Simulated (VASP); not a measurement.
# LaPd3 (P4mm) in VASP: further runs, part 2 of 2

VASP 6.6.1. The steps go on from the part before.

### 3 Single point, PBEsol

The input, INCAR:

```
PREC = Accurate
ENCUT = 520
EDIFF = 1E-7
ISMEAR = -1
SIGMA = 0.1
LREAL = False
LASPH = True
NELM = 100
ALGO = Normal
ISIF = 2
LWAVE = False
LCHARG = False
GGA = PS
NBANDS = 28
```

The input, KPOINTS:

```
Automatic mesh
0
Gamma
  5 5 5
```

The input, POSCAR:

```
LaPd3
1.0
    4.2280000000      0.0000000000      0.0000000000
    0.0000000000      4.2280000000      0.0000000000
    0.0000000000      0.0000000000      4.2280000000
La Pd
1 3
Direct
    0.0236518448      0.0000000000      0.0000000000
    0.0000000000      0.5000000000      0.5000000000
    0.5000000000      0.0000000000      0.5000000000
    0.5000000000      0.5000000000      0.0000000000
```

Potentials or basis: VASP PAW PBE potentials, release 64 (La, Pd).

Run with:

```console
cat potpaw_PBE.64/La/POTCAR potpaw_PBE.64/Pd/POTCAR > POTCAR
mpirun -np 1 vasp_std > vasp.out
```

OUTCAR:

```text
PREC = Accurate
   ENCUT = 520
   EDIFF = 1E-7
   ISMEAR = -1
   LREAL = False
   LASPH = True
   NELM = 100
   ISIF = 2
   GGA = PS

 ion  position               nearest neighbor table
   1  0.024  0.000  0.000-   3 2.92   4 2.92   3 2.92   4 2.92   2 2.99   2 2.99   2 2.99   2 2.99
                             3 3.06   4 3.06   3 3.06   4 3.06
   2  0.000  0.500  0.500-   3 2.99   4 2.99   4 2.99   3 2.99   3 2.99   4 2.99   4 2.99   3 2.99
                             1 2.99   1 2.99   1 2.99   1 2.99
   3  0.500  0.000  0.500-   1 2.92   1 2.92   4 2.99   2 2.99   4 2.99   2 2.99   4 2.99   4 2.99
                             2 2.99   2 2.99   1 3.06   1 3.06
   4  0.500  0.500  0.000-   1 2.92   1 2.92   3 2.99   2 2.99   3 2.99   2 2.99   3 2.99   3 2.99
                             2 2.99   2 2.99   1 3.06   1 3.06

  LATTYP: Found a simple cubic cell.
 ALAT       =     4.2280000000

  Lattice vectors:

 A1 = (   4.2280000000,   0.0000000000,   0.0000000000)
 A2 = (   0.0000000000,   4.2280000000,   0.0000000000)
 A3 = (   0.0000000000,   0.0000000000,   4.2280000000)

Analysis of symmetry for initial positions (statically):
=====================================================================
 Subroutine PRICEL returns:
 Original cell was already a primitive cell.

 Routine SETGRP: Setting up the symmetry group for a
 simple cubic supercell.

 Subroutine GETGRP returns: Found  8 space group operations
 (whereof  8 operations were pure point group operations)
 out of a pool of 48 trial point group operations.

The static configuration has the point symmetry C_4v.

Analysis of symmetry for dynamics (positions and initial velocities):
=====================================================================
 Subroutine PRICEL returns:
 Original cell was already a primitive cell.

 Routine SETGRP: Setting up the symmetry group for a
 simple cubic supercell.
[... 119 lines left out ...]
   IALGO  =     38    algorithm
   IMIX   =      4    mixing-type and parameters
     AMIX     =   0.40;   BMIX     =  1.00
     AMIX_MAG =   1.60;   BMIX_MAG =  1.00
  volume/ion in A,a.u.               =      18.89       127.51
  Fermi-wavevector in a.u.,A,eV,Ry     =   1.335164  2.523093 24.254585  1.782662
  Thomas-Fermi vector in A             =   2.463889
   LORBIT       =      0    0 simple, 1 ext, 2 COOP (PROOUT), +10 PAW based schemes
   GGA     = PS    functional components
   LHFCALC =     F    Hartree Fock is set to
   AEXX    =    0.0000 exact exchange contribution
   IVDW    =     0    specifies the selected vdW correction
   LEPSILON=     F    determine dielectric tensor
   LRPA    =     F    only Hartree local field effects (RPA)
 non-spin polarized calculation
  energy-cutoff  :      520.00
  volume of cell :       75.58
 maximum number of plane-waves:      2052
 NGX is ok and might be reduce to    32
   NGX = 15   NGY = 15   NGZ = 15

 number of electron      40.9999992 magnetization

 Free energy of the ion-electron system (eV)
  ---------------------------------------------------
  ext. energy  EPLUGINS =         0.00000000
  ---------------------------------------------------
  free energy    TOTEN  =       -26.31179754 eV

  energy without entropy =      -26.28248646  energy(sigma->0) =      -26.29714200

 E-fermi :   9.1099     XC(G=0): -12.1509

 val. band max:        8.8998561810   @ k =   0.4000   0.2000   0.2000
 cond. band min:       9.4723589858   @ k =   0.4000   0.4000   0.2000
 fundamental gap:      0.5725028048
 Fermi energy:         9.1099243452

 k-point     1 :       0.0000    0.0000    0.0000
  band No.  band energies     occupation
      1     -22.4014      2.00000
      2      -6.1745      2.00000
      3      -6.1722      2.00000
      4      -6.1722      2.00000
      5       3.7315      2.00000
      6       4.5210      2.00000
[... 547 lines left out ...]
     27      12.5400      0.00000
     28      12.5922      0.00000

------------------------ aborting loop because EDIFF is reached ----------------------------------------

  FORCE on cell =-STRESS in cart. coord.  units (eV):
  Direction    XX          YY          ZZ          XY          YZ          ZX
  --------------------------------------------------------------------------------------
  -------------------------------------------------------------------------------------
  Total       -2.9242228     -2.9457482     -2.9457482      0.0000000      0.0000000      0.0000000
  in kB      -61.9892112    -62.4455168    -62.4455168      0.0000000      0.0000000      0.0000000
  external PRESSURE =     -62.2934149 kB  Pullay stress =       0.0000000 kB

 VOLUME and BASIS-vectors are now :
 -----------------------------------------------------------------------------
  energy-cutoff  :      520.00
  volume of cell :       75.58
      direct lattice vectors                 reciprocal lattice vectors
     4.228000000  0.000000000  0.000000000     0.236518448  0.000000000  0.000000000
     0.000000000  4.228000000  0.000000000     0.000000000  0.236518448  0.000000000
     0.000000000  0.000000000  4.228000000     0.000000000  0.000000000  0.236518448

 POSITION                                       TOTAL-FORCE (eV/Angst)
 -----------------------------------------------------------------------------------
      0.10000      0.00000      0.00000        -0.500001      0.000000      0.000000
      0.00000      2.11400      2.11400        -0.001879      0.000000     -0.000000
      2.11400      0.00000      2.11400         0.250940      0.000000     -0.000000
      2.11400      2.11400      0.00000         0.250940      0.000000     -0.000000
 -----------------------------------------------------------------------------------
    total drift:                                0.000092     -0.000000     -0.000000

  FREE ENERGIE OF THE ION-ELECTRON SYSTEM (eV)
  ---------------------------------------------------
  free  energy   TOTEN  =       -26.3117975360 eV

  energy  without entropy=      -26.2824864612  energy(sigma->0) =      -26.29714200
```

Run time: 24 s. Hardware: 1 thread of Intel Xeon Platinum 8488C (Sapphire Rapids), shared host; peak memory 0.19 GiB.

What came out:

- Free energy: -26.3118 eV
- Pressure: -6.2 GPa
- Largest force: 0.500 eV/Å
- Band gap on the k mesh: none (metal or under the smearing width)

Forces in eV/Å, atoms in the order of the input:
```
La  -0.500  0.000  0.000
Pd  -0.002  0.000  0.000
Pd   0.251  0.000  0.000
Pd   0.251  0.000  0.000
```

Caveat: the PAW data sets were made with another functional, which shifts forces and pressure a little.

### 4 Single point, PBEsol

The input, INCAR:

```
SYSTEM = LaPd3
  PREC = Accurate
  ENCUT = 520
  EDIFF = 1E-6
  ISMEAR = -1
  SIGMA = 0.1
  LREAL = .FALSE.
  LASPH = .TRUE.
  NELM = 100
  ALGO = Normal
  ISIF = 2
  LWAVE = .FALSE.
  LCHARG = .FALSE.
  GGA = PS
  NBANDS = 28
```

The input, KPOINTS:

```
regular mesh
0
G
  5 5 5
  0 0 0
```

Changes to POSCAR since step 3:

```diff
@@ -8,3 +8,3 @@
 Direct
-    0.0236518448      0.0000000000      0.0000000000
+    0.0473036897      0.0000000000      0.0000000000
     0.0000000000      0.5000000000      0.5000000000
```

Potentials or basis: VASP PAW PBE potentials, release 64 (La, Pd).

Run with:

```console
cat potpaw_PBE.64/La/POTCAR potpaw_PBE.64/Pd/POTCAR > POTCAR
mpirun -np 1 vasp_std > vasp.out
```

OUTCAR:

```text
SYSTEM = LaPd3
   PREC = Accurate
   ENCUT = 520
   EDIFF = 1E-6
   ISMEAR = -1
   LREAL = .FALSE.
   LASPH = .TRUE.
   NELM = 100
   ISIF = 2
   GGA = PS

 ion  position               nearest neighbor table
   1  0.047  0.000  0.000-   3 2.85   4 2.85   3 2.85   4 2.85   2 3.00   2 3.00   2 3.00   2 3.00
                             3 3.13   4 3.13   3 3.13   4 3.13
   2  0.000  0.500  0.500-   3 2.99   4 2.99   4 2.99   3 2.99   3 2.99   4 2.99   4 2.99   3 2.99
                             1 3.00   1 3.00   1 3.00   1 3.00
   3  0.500  0.000  0.500-   1 2.85   1 2.85   4 2.99   2 2.99   4 2.99   2 2.99   4 2.99   4 2.99
                             2 2.99   2 2.99   1 3.13   1 3.13
   4  0.500  0.500  0.000-   1 2.85   1 2.85   3 2.99   2 2.99   3 2.99   2 2.99   3 2.99   3 2.99
                             2 2.99   2 2.99   1 3.13   1 3.13

  LATTYP: Found a simple cubic cell.
 ALAT       =     4.2280000000

  Lattice vectors:

 A1 = (   4.2280000000,   0.0000000000,   0.0000000000)
 A2 = (   0.0000000000,   4.2280000000,   0.0000000000)
 A3 = (   0.0000000000,   0.0000000000,   4.2280000000)

Analysis of symmetry for initial positions (statically):
=====================================================================
 Subroutine PRICEL returns:
 Original cell was already a primitive cell.

 Routine SETGRP: Setting up the symmetry group for a
 simple cubic supercell.

 Subroutine GETGRP returns: Found  8 space group operations
 (whereof  8 operations were pure point group operations)
 out of a pool of 48 trial point group operations.

The static configuration has the point symmetry C_4v.

Analysis of symmetry for dynamics (positions and initial velocities):
=====================================================================
 Subroutine PRICEL returns:
 Original cell was already a primitive cell.

 Routine SETGRP: Setting up the symmetry group for a
 simple cubic supercell.
[... 119 lines left out ...]
   IALGO  =     38    algorithm
   IMIX   =      4    mixing-type and parameters
     AMIX     =   0.40;   BMIX     =  1.00
     AMIX_MAG =   1.60;   BMIX_MAG =  1.00
  volume/ion in A,a.u.               =      18.89       127.51
  Fermi-wavevector in a.u.,A,eV,Ry     =   1.335164  2.523093 24.254585  1.782662
  Thomas-Fermi vector in A             =   2.463889
   LORBIT       =      0    0 simple, 1 ext, 2 COOP (PROOUT), +10 PAW based schemes
   GGA     = PS    functional components
   LHFCALC =     F    Hartree Fock is set to
   AEXX    =    0.0000 exact exchange contribution
   IVDW    =     0    specifies the selected vdW correction
   LEPSILON=     F    determine dielectric tensor
   LRPA    =     F    only Hartree local field effects (RPA)
 non-spin polarized calculation
  energy-cutoff  :      520.00
  volume of cell :       75.58
 maximum number of plane-waves:      2052
 NGX is ok and might be reduce to    32
   NGX = 15   NGY = 15   NGZ = 15

 number of electron      40.9999991 magnetization

 Free energy of the ion-electron system (eV)
  ---------------------------------------------------
  ext. energy  EPLUGINS =         0.00000000
  ---------------------------------------------------
  free energy    TOTEN  =       -26.23564388 eV

  energy without entropy =      -26.20779423  energy(sigma->0) =      -26.22171906

 E-fermi :   9.1223     XC(G=0): -12.1449

 val. band max:        8.9266072583   @ k =   0.4000   0.2000   0.2000
 cond. band min:       9.4956739456   @ k =   0.4000   0.4000   0.2000
 fundamental gap:      0.5690666873
 Fermi energy:         9.1223204360

 k-point     1 :       0.0000    0.0000    0.0000
  band No.  band energies     occupation
      1     -22.3856      2.00000
      2      -6.1823      2.00000
      3      -6.1737      2.00000
      4      -6.1737      2.00000
      5       3.7370      2.00000
      6       4.5283      2.00000
[... 547 lines left out ...]
     27      12.5827      0.00000
     28      12.6431      0.00000

------------------------ aborting loop because EDIFF is reached ----------------------------------------

  FORCE on cell =-STRESS in cart. coord.  units (eV):
  Direction    XX          YY          ZZ          XY          YZ          ZX
  --------------------------------------------------------------------------------------
  -------------------------------------------------------------------------------------
  Total       -2.5966872     -2.6719407     -2.6719407      0.0000000      0.0000000      0.0000000
  in kB      -55.0459380    -56.6412016    -56.6412016      0.0000000      0.0000000      0.0000000
  external PRESSURE =     -56.1094471 kB  Pullay stress =       0.0000000 kB

 VOLUME and BASIS-vectors are now :
 -----------------------------------------------------------------------------
  energy-cutoff  :      520.00
  volume of cell :       75.58
      direct lattice vectors                 reciprocal lattice vectors
     4.228000000  0.000000000  0.000000000     0.236518448  0.000000000  0.000000000
     0.000000000  4.228000000  0.000000000     0.000000000  0.236518448  0.000000000
     0.000000000  0.000000000  4.228000000     0.000000000  0.000000000  0.236518448

 POSITION                                       TOTAL-FORCE (eV/Angst)
 -----------------------------------------------------------------------------------
      0.20000      0.00000      0.00000        -1.030660     -0.000000      0.000000
      0.00000      2.11400      2.11400        -0.002175     -0.000000     -0.000000
      2.11400      0.00000      2.11400         0.516418     -0.000000     -0.000000
      2.11400      2.11400      0.00000         0.516418      0.000000     -0.000000
 -----------------------------------------------------------------------------------
    total drift:                                0.000298     -0.000000      0.000000

  FREE ENERGIE OF THE ION-ELECTRON SYSTEM (eV)
  ---------------------------------------------------
  free  energy   TOTEN  =       -26.2356438786 eV

  energy  without entropy=      -26.2077942318  energy(sigma->0) =      -26.22171906
```

stdout:

```text
POSCAR found type information on POSCAR LaPd
 POSCAR found :  2 types and       4 ions
 scaLAPACK will be used
 -----------------------------------------------------------------------------
|                                                                             |
|                                                                             |
|     You enforced a specific xc type in the INCAR file but a different       |
|     I HOPE YOU KNOW WHAT YOU ARE DOING!                                     |
|                                                                             |
 -----------------------------------------------------------------------------

 LDA part: xc-table for (Slater+PW92), standard interpolation
 POSCAR, INCAR and KPOINTS ok, starting setup
 FFT: planning ... GRIDC
 FFT: planning ... GRID_SOFT
 FFT: planning ... GRID
 WAVECAR not read
 entering main loop
```

Wall time 31 s (1 thread of Intel Xeon Platinum 8488C (Sapphire Rapids), shared host); peak memory 0.2 GiB.

Results:

| Item | Value |
| --- | --- |
| Free energy | -26.2356 eV |
| Pressure | -5.6 GPa |
| Largest force | 1.031 eV/Å |
| Band gap on the k mesh | none (metal or under the smearing width) |

Forces on the atoms (eV/Å):
```
La  -1.031  0.000  0.000
Pd  -0.002  0.000  0.000
Pd   0.516  0.000  0.000
Pd   0.516  0.000  0.000
```

Caveat: the PAW data sets were made with another functional, which shifts forces and pressure a little.
